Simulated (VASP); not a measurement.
# Ba2ScNbO6 (Fm-3m) in VASP: single point with PBEsol

Aim: the single point of Ba2ScNbO6 with PBEsol.

All numbers are computed with VASP 6.6.1; they aren't measurements. Logs are shortened: lines on timing, memory, paths and dates and some standing lists are left out, and cuts for length are marked.

### Step 1. The cell of the first run

Symmetry: Fm-3m, No. 225, cubic system. Conventional cell: a = 8.288 Å, b = 8.288 Å, c = 8.288 Å, α = 90.00°, β = 90.00°, γ = 90.00°. Ba (site symmetry -43m) has 12 O at 2.93 Å and 4 Sc at 3.59 Å and 4 Nb at 3.59 Å within 3.9 Å. Sc (site symmetry m-3m) has 6 O at 2.12 Å within 2.8 Å. Within 2.7 Å of Nb (site symmetry m-3m) lie 6 O at 2.02 Å. O (site symmetry 4mm) has 1 Nb at 2.02 Å and 1 Sc at 2.12 Å within 2.7 Å.

### Step 2. Single point, PBEsol

The input, INCAR:

```
SYSTEM = Ba2ScNbO6
PREC = Accurate
ENCUT = 520
EDIFF = 1E-6
ISMEAR = 0
SIGMA = 0.01
LREAL = .False.
LASPH = .True.
NELM = 60
ALGO = Normal
ISIF = 2
LWAVE = .False.
LCHARG = .True.
GGA = PS
LELF = .True.
LVHAR = .True.
NBANDS = 51
```

The input, KPOINTS:

```
Automatic mesh
0
Gamma
  4 4 4
  0 0 0
```

The input, POSCAR:

```
Ba2ScNbO6
1.0
    0.0000000000      4.1441703800      4.1441703800
    4.1441703800      0.0000000000      4.1441703800
    4.1441703800      4.1441703800      0.0000000000
Ba Sc Nb O
2 1 1 6
Direct
    0.2500000000      0.2500000000      0.2500000000
    0.7500000000      0.7500000000      0.7500000000
    0.5000000000      0.5000000000      0.5000000000
    0.0000000000      0.0000000000      0.0000000000
    0.7561754097      0.2438245903      0.2438245903
    0.2438245903      0.7561754097      0.7561754097
    0.2438245903      0.7561754097      0.2438245903
    0.7561754097      0.2438245903      0.7561754097
    0.2438245903      0.2438245903      0.7561754097
    0.7561754097      0.7561754097      0.2438245903
```

Potentials or basis: VASP PAW PBE potentials, release 64 (Ba_sv, Sc_sv, Nb_sv, O).

Command:

```console
$ cat potpaw_PBE.64/Ba_sv/POTCAR potpaw_PBE.64/Sc_sv/POTCAR potpaw_PBE.64/Nb_sv/POTCAR potpaw_PBE.64/O/POTCAR > POTCAR
$ mpirun -np 1 vasp_std > vasp.out
```

OUTCAR:

```text
SYSTEM = Ba2ScNbO6
   PREC = Accurate
   ENCUT = 520
   EDIFF = 1E-6
   ISMEAR = 0
   LREAL = .False.
   LASPH = .True.
   NELM = 60
   ISIF = 2
   GGA = PS

 ion  position               nearest neighbor table
   1  0.250  0.250  0.250-   5 2.93   8 2.93  10 2.93   6 2.93   7 2.93  10 2.93   6 2.93   8 2.93
                             9 2.93   5 2.93   7 2.93   9 2.93   3 3.59   4 3.59   4 3.59   4 3.59
   2  0.750  0.750  0.750-   6 2.93   8 2.93  10 2.93   5 2.93   7 2.93  10 2.93   5 2.93   8 2.93
                             9 2.93   6 2.93   7 2.93   9 2.93   4 3.59   3 3.59   3 3.59   4 3.59
   3  0.500  0.500  0.500-   5 2.12   6 2.12   7 2.12   8 2.12   9 2.12  10 2.12   1 3.59   1 3.59
                             1 3.59   2 3.59   1 3.59   2 3.59   2 3.59   2 3.59
   4  0.000  0.000  0.000-   5 2.02   6 2.02   7 2.02   8 2.02   9 2.02  10 2.02   2 3.59   2 3.59
                             1 3.59   2 3.59   2 3.59   1 3.59   1 3.59   1 3.59
   5  0.756  0.244  0.244-   4 2.02   3 2.12   1 2.93   2 2.93   2 2.93   1 2.93
   6  0.244  0.756  0.756-   4 2.02   3 2.12   2 2.93   2 2.93   1 2.93   1 2.93
   7  0.244  0.756  0.244-   4 2.02   3 2.12   1 2.93   2 2.93   2 2.93   1 2.93
   8  0.756  0.244  0.756-   4 2.02   3 2.12   2 2.93   2 2.93   1 2.93   1 2.93
   9  0.244  0.244  0.756-   4 2.02   3 2.12   1 2.93   2 2.93   2 2.93   1 2.93
  10  0.756  0.756  0.244-   4 2.02   3 2.12   2 2.93   2 2.93   1 2.93   1 2.93

  LATTYP: Found a face centered cubic cell.
 ALAT       =     8.2883407600

  Lattice vectors:

 A1 = (   0.0000000000,   4.1441703800,   4.1441703800)
 A2 = (   4.1441703800,   0.0000000000,   4.1441703800)
 A3 = (   4.1441703800,   4.1441703800,   0.0000000000)

Analysis of symmetry for initial positions (statically):
=====================================================================
 Subroutine PRICEL returns:
 Original cell was already a primitive cell.

 Routine SETGRP: Setting up the symmetry group for a
 face centered cubic supercell.

 Subroutine GETGRP returns: Found 48 space group operations
 (whereof 48 operations were pure point group operations)
 out of a pool of 48 trial point group operations.

The static configuration has the point symmetry O_h .

Analysis of symmetry for dynamics (positions and initial velocities):
=====================================================================
 Subroutine PRICEL returns:
 Original cell was already a primitive cell.

 Routine SETGRP: Setting up the symmetry group for a
 face centered cubic supercell.

 Subroutine GETGRP returns: Found 48 space group operations
 (whereof 48 operations were pure point group operations)
 out of a pool of 48 trial point group operations.

The dynamic configuration has the point symmetry O_h .

[... 111 lines left out ...]
   EFERMI =   0.00;   METHOD = LEGACY
   ISMEAR =     0;   SIGMA  =   0.01  broadening in eV -4-tet -1-fermi 0-gaus
   EFERMI_NEDOS =   21; number of points for ismear=-14 and -15
   IALGO  =     38    algorithm
   IMIX   =      4    mixing-type and parameters
     AMIX     =   0.40;   BMIX     =  1.00
     AMIX_MAG =   1.60;   BMIX_MAG =  1.00
  volume/ion in A,a.u.               =      14.23        96.06
  Fermi-wavevector in a.u.,A,eV,Ry     =   1.351006  2.553031 24.833582  1.825217
  Thomas-Fermi vector in A             =   2.478463
   LORBIT       =      0    0 simple, 1 ext, 2 COOP (PROOUT), +10 PAW based schemes
   GGA     = PS    functional components
   LHFCALC =     F    Hartree Fock is set to
   AEXX    =    0.0000 exact exchange contribution
   IVDW    =     0    specifies the selected vdW correction
   LEPSILON=     F    determine dielectric tensor
   LRPA    =     F    only Hartree local field effects (RPA)
 non-spin polarized calculation
 Gauss-broadening in eV      SIGMA  =   0.01
  energy-cutoff  :      520.00
  volume of cell :      142.35
 maximum number of plane-waves:      3860
 NGX is ok and might be reduce to    48
   NGX = 21   NGY = 21   NGZ = 21

 number of electron      79.9999990 magnetization

 Free energy of the ion-electron system (eV)
  ---------------------------------------------------
  ext. energy  EPLUGINS =         0.00000000
  ---------------------------------------------------
  free energy    TOTEN  =       -84.98781733 eV

  energy without entropy =      -84.98781733  energy(sigma->0) =      -84.98781733

 E-fermi :   3.1377     XC(G=0): -11.0842

 val. band max:        3.0707005354   @ k =   0.0000   0.0000   0.0000
 cond. band min:       5.6606939591   @ k =   0.0000   0.0000   0.0000
 fundamental gap:      2.5899934237
 Fermi energy:         3.1376592566

 k-point     1 :       0.0000    0.0000    0.0000
  band No.  band energies     occupation
      1     -51.4827      2.00000
      2     -44.0189      2.00000
      3     -27.6433      2.00000
      4     -27.6433      2.00000
      5     -27.6433      2.00000
      6     -22.8456      2.00000
[... 421 lines left out ...]
     50      10.1649      0.00000
     51      10.8812      0.00000

------------------------ aborting loop because EDIFF is reached ----------------------------------------

  FORCE on cell =-STRESS in cart. coord.  units (eV):
  Direction    XX          YY          ZZ          XY          YZ          ZX
  --------------------------------------------------------------------------------------
  -------------------------------------------------------------------------------------
  Total       -4.1805655     -4.1805655     -4.1805655     -0.0000000      0.0000000     -0.0000000
  in kB      -47.0546791    -47.0546791    -47.0546791     -0.0000000      0.0000000     -0.0000000
  external PRESSURE =     -47.0546791 kB  Pullay stress =       0.0000000 kB

 VOLUME and BASIS-vectors are now :
 -----------------------------------------------------------------------------
  energy-cutoff  :      520.00
  volume of cell :      142.35
      direct lattice vectors                 reciprocal lattice vectors
     0.000000000  4.144170380  4.144170380    -0.120651410  0.120651410  0.120651410
     4.144170380  0.000000000  4.144170380     0.120651410 -0.120651410  0.120651410
     4.144170380  4.144170380  0.000000000     0.120651410  0.120651410 -0.120651410

 POSITION                                       TOTAL-FORCE (eV/Angst)
 -----------------------------------------------------------------------------------
      2.07209      2.07209      2.07209        -0.000000     -0.000000      0.000000
      6.21626      6.21626      6.21626        -0.000000     -0.000000      0.000000
      4.14417      4.14417      4.14417        -0.000000     -0.000000      0.000000
      0.00000      0.00000      0.00000        -0.000000     -0.000000      0.000000
      2.02090      4.14417      4.14417        -0.409803     -0.000000      0.000000
      6.26744      4.14417      4.14417         0.409803     -0.000000      0.000000
      4.14417      2.02090      4.14417        -0.000000     -0.409803      0.000000
      4.14417      6.26744      4.14417        -0.000000      0.409803      0.000000
      4.14417      4.14417      2.02090        -0.000000     -0.000000     -0.409803
      4.14417      4.14417      6.26744        -0.000000     -0.000000      0.409803
 -----------------------------------------------------------------------------------
    total drift:                               -0.000000     -0.000000     -0.000000

  FREE ENERGIE OF THE ION-ELECTRON SYSTEM (eV)
  ---------------------------------------------------
  free  energy   TOTEN  =       -84.9878173286 eV

  energy  without entropy=      -84.9878173286  energy(sigma->0) =      -84.98781733
```

OSZICAR:

```text
N       E                     dE             d eps       ncg     rms          rms(c)
DAV:   1     0.104295063842E+04    0.10430E+04   -0.38688E+04   816   0.158E+03
DAV:   2     0.500191733229E+02   -0.99293E+03   -0.95411E+03   899   0.517E+02
DAV:   3    -0.920917597972E+02   -0.14211E+03   -0.13638E+03  1282   0.184E+02
DAV:   4    -0.100562068479E+03   -0.84703E+01   -0.84381E+01  1392   0.502E+01
DAV:   5    -0.100845506110E+03   -0.28344E+00   -0.28292E+00  1400   0.808E+00    0.259E+01
DAV:   6    -0.853865763271E+02    0.15459E+02   -0.84430E+01  1248   0.491E+01    0.122E+01
DAV:   7    -0.851157770724E+02    0.27080E+00   -0.80570E+00  1432   0.138E+01    0.628E+00
DAV:   8    -0.849865212088E+02    0.12926E+00   -0.81558E-01  1293   0.609E+00    0.130E+00
DAV:   9    -0.849867059221E+02   -0.18471E-03   -0.60399E-02  1400   0.131E+00    0.698E-01
DAV:  10    -0.849879395827E+02   -0.12337E-02   -0.21366E-02  1229   0.889E-01    0.900E-02
DAV:  11    -0.849877388338E+02    0.20075E-03   -0.18991E-03  1216   0.285E-01    0.622E-02
DAV:  12    -0.849877998686E+02   -0.61035E-04   -0.13134E-04  1269   0.711E-02    0.282E-02
DAV:  13    -0.849878166010E+02   -0.16732E-04   -0.28678E-05  1208   0.371E-02    0.629E-03
DAV:  14    -0.849878173286E+02   -0.72754E-06   -0.17002E-06   722   0.854E-03
   1 F= -.84987817E+02 E0= -.84987817E+02  d E =-.892770E-23
```

stdout:

```text
POSCAR found type information on POSCAR BaScNbO
 POSCAR found :  4 types and      10 ions
 scaLAPACK will be used
 -----------------------------------------------------------------------------
|                                                                             |
|                                                                             |
|     You enforced a specific xc type in the INCAR file but a different       |
|     I HOPE YOU KNOW WHAT YOU ARE DOING!                                     |
|                                                                             |
 -----------------------------------------------------------------------------

 LDA part: xc-table for (Slater+PW92), standard interpolation
 POSCAR, INCAR and KPOINTS ok, starting setup
 FFT: planning ... GRIDC
 FFT: planning ... GRID_SOFT
 FFT: planning ... GRID
 WAVECAR not read
 entering main loop
```

Run time: 3 min. Hardware: 1 thread of Intel Xeon 8259CL, shared host; peak memory 0.35 GiB.

Results:

```yaml
Free_energy: -84.9878 eV
Pressure: -4.7 GPa
Largest_force: 0.410 eV/Å
Band_gap_on_the_k_mesh: 2.59 eV
```

Forces on the atoms (eV/Å):
```
Ba   0.000  0.000  0.000
Ba   0.000  0.000  0.000
Sc   0.000  0.000  0.000
Nb   0.000  0.000  0.000
O   -0.410  0.000  0.000
O    0.410  0.000  0.000
O    0.000 -0.410  0.000
O    0.000  0.410  0.000
O    0.000  0.000 -0.410
O    0.000  0.000  0.410
```

Caveat: the cell stands under tension; the PAW data sets were made with another functional, which shifts forces and pressure a little; spin-orbit coupling is left out, which moves the levels of the heavy elements.
